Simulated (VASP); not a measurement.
Here is a VASP 6.6.1 calculation.

File INCAR:

```
PREC = Accurate
ENCUT = 520
EDIFF = 1E-7
ISMEAR = 0
SIGMA = 0.05
LREAL = False
LASPH = True
NELM = 60
ALGO = Normal
ISIF = 2
LWAVE = False
LCHARG = False
LDIPOL = True
IDIPOL = 3
DIPOL = 0.5 0.5 0.500
GGA = PS
NBANDS = 57
```

Contents of KPOINTS:

```
regular mesh
0
Gamma
  9 9 1
```

Contents of POSCAR:

```
Cd3F8
1.0
    3.8072286460      0.0000000000      0.0000000000
   -1.9036143230      3.2971567254      0.0000000000
    0.0000000000      0.0000000000     25.8800621029
F Cd
8 3
Direct
    0.6666666667      0.3333333333      0.2897983772
    0.0000000000      0.0000000000      0.3498559837
    0.3333333333      0.6666666667      0.4099135902
    0.6666666667      0.3333333333      0.4699711967
    0.0000000000      0.0000000000      0.5300288033
    0.3333333333      0.6666666667      0.5900864098
    0.6666666667      0.3333333333      0.6501440163
    0.0000000000      0.0000000000      0.7102016228
    0.6666666667      0.3333333333      0.3798847870
    0.3333333333      0.6666666667      0.5000000000
    0.0000000000      0.0000000000      0.6201152130
```

Potentials or basis: VASP PAW PBE potentials, release 64 (F, Cd).

Run with:

```console
$ cat potpaw_PBE.64/F/POTCAR potpaw_PBE.64/Cd/POTCAR > POTCAR
$ mpirun -np 1 vasp_std > vasp.out
```

(1) What does it give for the band gap on the k mesh?

(2) Estimate the largest force.

## Answers

(1) zero (bands 46 and 47 overlap by 0.11 eV).

(2) 1.079 eV/Å.

Caveat: the PAW data sets were made with another functional, which shifts forces and pressure a little.

Cost: the PBEsol single point behind this (11 atoms in its input) took 3.4 min of wall time on one MPI rank of Intel Xeon 6975P-C (Granite Rapids). The host was shared, so the time is rough.
